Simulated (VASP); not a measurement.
Set up this calculation in VASP 6.6.1, as the native input.

| Item | Value |
| --- | --- |
| Task | single point |
| Functional | PBEsol |
| Potentials or basis | VASP PAW PBE potentials, release 64 (C) |
| Cutoff | 600 eV |
| k mesh | 18 × 18 × 6 |
| Occupations | gaussian, width 0.15 eV |
| Spin | no spin polarisation |
| Dipole correction | no |
| Further INCAR settings | ALGO = Normal; EDIFF = 1e-06; NBANDS = 16 |

The structure of C lies in POSCAR:

```
C
1.0
    1.2294745828     -2.1290849001      0.0000000000
    1.2294745828      2.1290849001      0.0000000000
    0.0000000000      0.0000000000      7.3778161753
C
4
Direct
    0.0594091959      0.7326971204      0.7498448864
    0.6072341101      0.6006595736      0.2501554438
    0.9405908041      0.2673028796      0.2501551136
    0.3927658899      0.3993404264      0.7498445562
```

One way to write it, as run:

INCAR

```
SYSTEM = C
  PREC = Accurate
  ENCUT = 600
  EDIFF = 1E-6
  ISMEAR = 0
  SIGMA = 0.15
  LREAL = .False.
  LASPH = .True.
  NELM = 120
  ALGO = Normal
  ISIF = 2
  LWAVE = .False.
  LCHARG = .False.
  GGA = PS
  NBANDS = 16
  GGA_COMPAT = .False.
```

KPOINTS

```
regular mesh
0
Gamma
  18 18 6
  0 0 0
```

Potentials or basis: VASP PAW PBE potentials, release 64 (C).

The run is started by

```bash
$ cat potpaw_PBE.64/C/POTCAR > POTCAR
$ mpirun -np 1 vasp_std > vasp.out
```

Results of the run:

```json
{
  "Pressure": "0.3 GPa",
  "Largest force": "0.007 eV/Å",
  "Band gap on the k mesh": "zero (filled and empty bands touch)"
}
```

Caveat: this functional lacks dispersion, which binds layers or chains, so the pressure and a relaxed spacing across them are unreliable; the PAW data sets were made with another functional, which shifts forces and pressure a little.

Wall time 16 min on 1 thread of AMD EPYC 9755 128-Core Processor, with other jobs on the host, peak memory 0.55 GiB.
